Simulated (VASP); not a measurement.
Energy against volume of K (bcc). Computed with PBE GGA with D3 dispersion (Becke-Johnson damping), VASP's PBE PAW potentials (set 64) (plane waves; VASP 6.6.1).

| V (Å³/atom) | E (eV/atom) |
|---|---|
| 64.563 | -1.15687 |
| 66.624 | -1.15980 |
| 68.685 | -1.16085 |
| 70.745 | -1.16029 |
| 72.806 | -1.15831 |

Fit a third-order Birch-Murnaghan equation of state.

The volume per atom is 68.95 Å³/atom. The bulk modulus is 4.1 GPa and the pressure derivative of the bulk modulus is 3.75. The lattice constant a is 5.166 Å.

Measured: bulk modulus 3.8 GPa at 0 K (computed value off by +10.4 %), as given by H. Levämäki et al., Physical Review B (2014), arXiv:1402.3671 [corrected for temperature and zero-point phonon effects]; a 5.212 Å at 0 K (computed value off by -0.9 %), as given by Gábor I. Csonka et al., Physical Review B (2009), arXiv:0903.4037 [low-temperature or extrapolated to 0 K; zero-point anharmonic expansion removed].

The compound is K in the bcc structure. It was relaxed first, which changed the volume by -6 %.
